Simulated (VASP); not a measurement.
# CrNi3 (Fm-3m) in VASP: notebook

The runs below take CrNi3 through single point, with PBEsol.

All numbers are computed with VASP 6.6.1; they aren't measurements. Logs are shortened: lines on timing, memory, paths and dates and some standing lists are left out, and cuts for length are marked.

### 1 The cell of the first run

Symmetry: Fm-3m, No. 225, cubic system. Conventional cell: a = 5.636 Å, b = 5.636 Å, c = 5.636 Å, α = 90.00°, β = 90.00°, γ = 90.00°. Within 3.2 Å of Cr (site symmetry m-3m) lie 14 Ni at 2.44 to 2.82 Å. Within 3.2 Å of Ni (site symmetry -43m) lie 4 Cr at 2.44 Å and 10 Ni at 2.44 to 2.82 Å. Within 3.2 Å of Ni (site symmetry m-3m) lie 8 Ni at 2.44 Å and 6 Cr at 2.82 Å.

### 2 Single point, PBEsol, collinear spin, ferrimagnetic start

Contents of INCAR:

```
SYSTEM = CrNi3
PREC = Accurate ; ENCUT = 520
EDIFF = 1E-6 ; ISMEAR = -1
SIGMA = 0.1 ; LREAL = .False.
LASPH = .True. ; NELM = 150
ALGO = Normal ; ISIF = 2
LWAVE = .False. ; LCHARG = .False.
ISPIN = 2 ; MAGMOM = 3 1.5 -1.5 -1.5
LORBIT = 11 ; LMAXMIX = 4
GGA = PS ; NBANDS = 33
```

Contents of KPOINTS:

```
regular mesh
0
Gamma
  7 7 7
  0 0 0
```

Contents of POSCAR:

```
CrNi3
1.0
    0.0000000000      2.8181120000      2.8181120000
    2.8181120000      0.0000000000      2.8181120000
    2.8181120000      2.8181120000      0.0000000000
Cr Ni
1 3
Direct
    0.0000000000      0.0000000000      0.0000000000
    0.7500000000      0.7500000000      0.7500000000
    0.2500000000      0.2500000000      0.2500000000
    0.5000000000      0.5000000000      0.5000000000
```

Potentials or basis: VASP PAW PBE potentials, release 64 (Cr_pv, Ni).

On the command line:

```
> cat potpaw_PBE.64/Cr_pv/POTCAR potpaw_PBE.64/Ni/POTCAR > POTCAR
> mpirun -np 1 vasp_std > vasp.out
```

OUTCAR:

```text
SYSTEM = CrNi3
   PREC = Accurate
   ENCUT = 520
   EDIFF = 1E-6
   ISMEAR = -1
   LREAL = .False.
   LASPH = .True.
   NELM = 150
   ISIF = 2
   ISPIN = 2
   LORBIT = 11
   GGA = PS

 ion  position               nearest neighbor table
   1  0.000  0.000  0.000-   2 2.44   3 2.44   2 2.44   2 2.44   2 2.44   3 2.44   3 2.44   3 2.44
                             4 2.82   4 2.82   4 2.82   4 2.82   4 2.82   4 2.82
   2  0.750  0.750  0.750-   1 2.44   4 2.44   4 2.44   4 2.44   4 2.44   1 2.44   1 2.44   1 2.44
                             3 2.82   3 2.82   3 2.82   3 2.82   3 2.82   3 2.82
   3  0.250  0.250  0.250-   1 2.44   4 2.44   1 2.44   1 2.44   1 2.44   4 2.44   4 2.44   4 2.44
                             2 2.82   2 2.82   2 2.82   2 2.82   2 2.82   2 2.82
   4  0.500  0.500  0.500-   2 2.44   3 2.44   3 2.44   3 2.44   3 2.44   2 2.44   2 2.44   2 2.44
                             1 2.82   1 2.82   1 2.82   1 2.82   1 2.82   1 2.82

  LATTYP: Found a face centered cubic cell.
 ALAT       =     5.6362240000

  Lattice vectors:

 A1 = (   0.0000000000,   2.8181120000,   2.8181120000)
 A2 = (   2.8181120000,   0.0000000000,   2.8181120000)
 A3 = (   2.8181120000,   2.8181120000,   0.0000000000)

Analysis of symmetry for initial positions (statically):
=====================================================================
 Subroutine PRICEL returns:
 Original cell was already a primitive cell.

 Routine SETGRP: Setting up the symmetry group for a
 face centered cubic supercell.

 Subroutine GETGRP returns: Found 48 space group operations
[... 9 lines left out ...]

 Routine SETGRP: Setting up the symmetry group for a
 face centered cubic supercell.

 Subroutine GETGRP returns: Found 48 space group operations
 (whereof 48 operations were pure point group operations)
 out of a pool of 48 trial point group operations.

The dynamic configuration has the point symmetry O_h .

Analysis of structural, dynamic, and magnetic symmetry:
=====================================================================
 Subroutine PRICEL returns:
 Original cell was already a primitive cell.

 Routine SETGRP: Setting up the symmetry group for a
 face centered cubic supercell.

 Subroutine GETGRP returns: Found 24 space group operations
 (whereof 24 operations were pure point group operations)
 out of a pool of 48 trial point group operations.

The overall configuration has the point symmetry T_d .

 Subroutine INISYM returns: Found 24 space group operations
 (whereof 24 operations are pure point group operations),
 and found     1 'primitive' translations

----------------------------------------------------------------------------------------

                                     Primitive cell

  volume of cell :      44.7615

  direct lattice vectors                    reciprocal lattice vectors
     0.000000000  2.818112000  2.818112000    -0.177423750  0.177423750  0.177423750
     2.818112000  0.000000000  2.818112000     0.177423750 -0.177423750  0.177423750
     2.818112000  2.818112000  0.000000000     0.177423750  0.177423750 -0.177423750

  length of vectors
     3.985412211  3.985412211  3.985412211     0.307306950  0.307306950  0.307306950

  position of ions in fractional coordinates (direct lattice)
     0.000000000  0.000000000  0.000000000
     0.750000000  0.750000000  0.750000000
     0.250000000  0.250000000  0.250000000
     0.500000000  0.500000000  0.500000000

  ion indices of the primitive-cell ions
   primitive index   ion index
                 1           1
                 2           2
                 3           3
                 4           4

----------------------------------------------------------------------------------------

 KPOINTS: regular mesh

Automatic generation of k-mesh.
 Grid dimensions read from file:
 generate k-points for:    7    7    7

 Generating k-lattice:

  Cartesian coordinates                     Fractional coordinates (reciprocal lattice)
    -0.025346250  0.025346250  0.025346250     0.142857143  0.000000000  0.000000000
     0.025346250 -0.025346250  0.025346250     0.000000000  0.142857143  0.000000000
     0.025346250  0.025346250 -0.025346250     0.000000000  0.000000000  0.142857143

  Length of vectors
     0.043900993  0.043900993  0.043900993

  Shift w.r.t. Gamma in fractional coordinates (k-lattice)
     0.000000000  0.000000000  0.000000000

 Subroutine IBZKPT returns following result:
 ===========================================

 Found     20 irreducible k-points:

 Following reciprocal coordinates:
            Coordinates               Weight
  0.000000  0.000000  0.000000      1.000000
  0.142857  0.000000  0.000000      8.000000
  0.285714  0.000000  0.000000      8.000000
  0.428571  0.000000  0.000000      8.000000
  0.142857  0.142857  0.000000      6.000000
  0.285714  0.142857  0.000000     24.000000
[... 12 lines left out ...]
 -0.428571  0.428571  0.142857     24.000000
 -0.285714  0.428571  0.142857     24.000000
   k-points           NKPTS =     20   k-points in BZ     NKDIM =     20   number of bands    NBANDS=     33
   number of dos      NEDOS =    301   number of ions     NIONS =      4
   total plane-waves  NPLWV =  27000
   dimension x,y,z NGX =    30 NGY =   30 NGZ =   30
   dimension x,y,z NGXF=    60 NGYF=   60 NGZF=   60
   ions per type =               1   3
   NGX,Y,Z   is equivalent  to a cutoff of  12.51, 12.51, 12.51 a.u.
   NGXF,Y,Z  is equivalent  to a cutoff of  25.03, 25.03, 25.03 a.u.
 SYSTEM =  CrNi3
   PREC   = accura    normal or accurate (medium, high low for compatibility)
   ISTART =      0    job   : 0-new  1-cont  2-samecut
   ICHARG =      2    charge: 1-file 2-atom 10-const
   ISPIN  =      2    spin polarized calculation?
   LNONCOLLINEAR =      F non collinear calculations
   LSORBIT =      F    spin-orbit coupling
   LASPH  =      T    aspherical Exc in radial PAW
   ENCUT  =  520.0 eV  38.22 Ry    6.18 a.u.   7.41  7.41  7.41*2*pi/ulx,y,z
   NELM   =    150;   NELMIN=  2; NELMDL= -5     # of ELM steps
   EDIFF  = 0.1E-05   stopping-criterion for ELM
   LREAL  =      F    real-space projection
   EDIFFG = 0.1E-04   stopping-criterion for IOM
   NSW    =      0    number of steps for IOM
   IBRION =     -1    ionic relax: 0-MD 1-quasi-New 2-CG
   NFREE  =      0    steps in history (QN), initial steepest desc. (CG)
   ISIF   =      2    stress and relaxation
   ISYM   =      2    0-nonsym 1-usesym 2-fastsym
   POTIM  = 0.5000    time-step for ionic-motion
   TEBEG  =    0.0;   TEEND  =   0.0 temperature during run
   PSTRESS=    0.0 pullay stress
   NELECT =      42.0000    total number of electrons
   NUPDOWN=      -1.0000    fix difference up-down
   EMIN   =  10.00;   EMAX   =-10.00  energy-range for DOS
   EFERMI =   0.00;   METHOD = LEGACY
   ISMEAR =    -1;   SIGMA  =   0.10  broadening in eV -4-tet -1-fermi 0-gaus
   EFERMI_NEDOS =   21; number of points for ismear=-14 and -15
   IALGO  =     38    algorithm
   IMIX   =      4    mixing-type and parameters
     AMIX     =   0.40;   BMIX     =  1.00
     AMIX_MAG =   1.60;   BMIX_MAG =  1.00
  volume/ion in A,a.u.               =      11.19        75.52
  Fermi-wavevector in a.u.,A,eV,Ry     =   1.602715  3.028693 34.949230  2.568696
  Thomas-Fermi vector in A             =   2.699492
   LORBIT       =     11    0 simple, 1 ext, 2 COOP (PROOUT), +10 PAW based schemes
   GGA     = PS    functional components
   LHFCALC =     F    Hartree Fock is set to
   AEXX    =    0.0000 exact exchange contribution
   IVDW    =     0    specifies the selected vdW correction
   LEPSILON=     F    determine dielectric tensor
   LRPA    =     F    only Hartree local field effects (RPA)
 spin polarized calculation
  energy-cutoff  :      520.00
  volume of cell :       44.76
 maximum number of plane-waves:      1243
 NGX is ok and might be reduce to    30
   NGX = 15   NGY = 15   NGZ = 15

 number of electron      42.0000006 magnetization       1.9714823

 Free energy of the ion-electron system (eV)
  ---------------------------------------------------
  ext. energy  EPLUGINS =         0.00000000
  ---------------------------------------------------
  free energy    TOTEN  =       -28.20520693 eV

  energy without entropy =      -28.03036936  energy(sigma->0) =      -28.11778814

 E-fermi :   9.5020     XC(G=0): -13.4562

 val. band max:        9.4874556217   @ k =   0.2857   0.2857   0.0000
 cond. band min:       9.5038550451   @ k =  -0.1429   0.1429   0.0000
 fundamental gap:      0.0163994234
 Fermi energy:         9.5019775659

 spin component 1

 k-point     1 :       0.0000    0.0000    0.0000
  band No.  band energies     occupation
      1     -34.3079      1.00000
      2     -34.3079      1.00000
      3     -34.3079      1.00000
      4       0.6513      1.00000
      5       5.1166      1.00000
      6       5.1166      1.00000
[... 25 lines left out ...]
     32      18.5695      0.00000
     33      19.3225      0.00000
[... 652 lines left out ...]
      2     -34.3113      1.00000
      3     -34.3092      1.00000
      4       4.4724      1.00000
      5       4.9170      1.00000
      6       4.9650      1.00000
[... 25 lines left out ...]
     32      21.1477      0.00000
     33      24.7993      0.00000
 Fermi energy:         9.5019775659

 spin component 2

 k-point     1 :       0.0000    0.0000    0.0000
  band No.  band energies     occupation
      1     -32.5753      1.00000
      2     -32.5753      1.00000
      3     -32.5753      1.00000
      4       0.8047      1.00000
      5       5.4922      1.00000
      6       5.4922      1.00000
[... 25 lines left out ...]
     32      18.6658      0.00000
     33      19.6551      0.00000
[... 653 lines left out ...]
      3     -32.5768      1.00000
      4       4.6956      1.00000
      5       5.1520      1.00000
      6       5.2580      1.00000
[... 25 lines left out ...]
     32      21.4853      0.00000
     33      24.9044      0.00000

------------------------ aborting loop because EDIFF is reached ----------------------------------------

  FORCE on cell =-STRESS in cart. coord.  units (eV):
  Direction    XX          YY          ZZ          XY          YZ          ZX
  --------------------------------------------------------------------------------------
  -------------------------------------------------------------------------------------
  Total       -2.2939156     -2.2939156     -2.2939156     -0.0000000      0.0000000     -0.0000000
  in kB      -82.1075828    -82.1075828    -82.1075828     -0.0000000      0.0000000     -0.0000000
  external PRESSURE =     -82.1075828 kB  Pullay stress =       0.0000000 kB

 VOLUME and BASIS-vectors are now :
 -----------------------------------------------------------------------------
  energy-cutoff  :      520.00
  volume of cell :       44.76
      direct lattice vectors                 reciprocal lattice vectors
     0.000000000  2.818112000  2.818112000    -0.177423750  0.177423750  0.177423750
     2.818112000  0.000000000  2.818112000     0.177423750 -0.177423750  0.177423750
     2.818112000  2.818112000  0.000000000     0.177423750  0.177423750 -0.177423750

 POSITION                                       TOTAL-FORCE (eV/Angst)
 -----------------------------------------------------------------------------------
      0.00000      0.00000      0.00000         0.000000      0.000000      0.000000
      4.22717      4.22717      4.22717        -0.000000      0.000000     -0.000000
      1.40906      1.40906      1.40906        -0.000000     -0.000000     -0.000000
      2.81811      2.81811      2.81811         0.000000      0.000000      0.000000
 -----------------------------------------------------------------------------------
    total drift:                                0.000000      0.000000      0.000000

  FREE ENERGIE OF THE ION-ELECTRON SYSTEM (eV)
  ---------------------------------------------------
  free  energy   TOTEN  =       -28.2052069339 eV

  energy  without entropy=      -28.0303693557  energy(sigma->0) =      -28.11778814

 total charge

# of ion       s       p       d       tot
------------------------------------------
    1        0.372   6.327   4.087  10.786
    2        0.532   0.532   8.329   9.392
    3        0.532   0.532   8.329   9.392
    4        0.502   0.515   8.338   9.355
--------------------------------------------------
tot          1.937   7.906  29.083  38.926

 magnetization (x)

# of ion       s       p       d       tot
------------------------------------------
    1        0.009   0.024   1.678   1.712
    2        0.007   0.008   0.214   0.228
    3        0.007   0.008   0.214   0.228
    4       -0.017   0.002  -0.258  -0.273
--------------------------------------------------
tot          0.006   0.042   1.847   1.895
```

Wall time 4.1 min (1 thread of AMD EPYC 7R13 (Zen 3), shared host); peak memory 0.18 GiB.

What came out:

* Free energy: -28.2052 eV
* Pressure: -8.2 GPa
* Band gap on the k mesh: zero (filled and empty bands overlap)
* Net moment: 1.97 μB per cell
* Site moments: Cr +1.71; Ni +0.23, -0.27 μB
* Valence electrons inside the program's atomic spheres: Cr 10.79; Ni 9.39, 9.36

Levels at points of the mesh, in eV from the Fermi level:
Spin up:
| k point | band 18 | band 19 | band 20 | band 21 | band 22 | band 23 | band 24 | band 25 | band 26 | band 27 |
| --- | --- | --- | --- | --- | --- | --- | --- | --- | --- | --- |
| (0.00, 0.00, 0.00) | -0.75 | -0.75 | 0.26 | 0.26 | 0.35 | 0.35 | 0.35 | 5.96 | 8.02 | 8.02 |
Spin down:
```tsv
k point	band 18	band 19	band 20	band 21	band 22	band 23
(0.00, 0.00, 0.00)	-0.56	-0.56	0.92	0.92	0.92	1.66
```

Caveat: the PAW data sets were made with another functional, which shifts forces and pressure a little.

### 3 Single point, PBEsol, collinear spin, ferrimagnetic start

Contents of INCAR:

```
ALGO     = Normal         # electronic algorithm
EDIFF    = 1E-6           # SCF threshold, eV
ENCUT    = 520            # plane-wave cutoff, eV
GGA      = PS             # functional
ISIF     = 2              # what is computed and relaxed
ISMEAR   = -1             # smearing method
ISPIN    = 2              # spin polarisation
LASPH    = T              # aspherical terms in the spheres
LCHARG   = F              # write CHGCAR
LMAXMIX  = 4              # l up to which the mixer works
LORBIT   = 11             # projections on sites
LREAL    = F              # projectors in reciprocal space
LWAVE    = F              # write WAVECAR
MAGMOM   = 3 -1.5 1.5 -1.5 # initial moments
NBANDS   = 33             # bands
NELM     = 150            # most SCF steps
PREC     = Accurate       # precision mode
SIGMA    = 0.1            # smearing width, eV
```

Contents of KPOINTS:

```
k-points
0
Gamma
  7 7 7
```

POSCAR is that of step 2.

Potentials or basis: VASP PAW PBE potentials, release 64 (Cr_pv, Ni).

On the command line:

```
> cat potpaw_PBE.64/Cr_pv/POTCAR potpaw_PBE.64/Ni/POTCAR > POTCAR
> mpirun -np 1 vasp_std > vasp.out
```

It used 320 s of CPU time on 1 thread of AMD EPYC 7R13 Processor (Zen 3) (shared host).

Results (log left out):

| Item | Value |
| --- | --- |
| Free energy | -28.2052 eV |
| Pressure | -8.2 GPa |
| Band gap on the k mesh | zero (filled and empty bands overlap) |
| Net moment | 1.97 μB per cell |
| Site moments | Cr +1.71; Ni +0.23, -0.27 μB |
| Valence electrons inside the program's atomic spheres | Cr 10.79; Ni 9.39, 9.36 |

Levels at points of the mesh, in eV from the Fermi level:
Spin up:
```csv
k point,band 19,band 20,band 21,band 22,band 23,band 24,band 25,band 26
"(0.00, 0.00, 0.00)",-0.75,0.26,0.26,0.35,0.35,0.35,5.96,8.02
```
Spin down:
```
           k point  band 18  band 19  band 20  band 21  band 22  band 23
(0.00, 0.00, 0.00)    -0.56    -0.56     0.92     0.92     0.92     1.66
```

Caveat: the PAW data sets were made with another functional, which shifts forces and pressure a little.

(Part 1 of 2 ends here.)
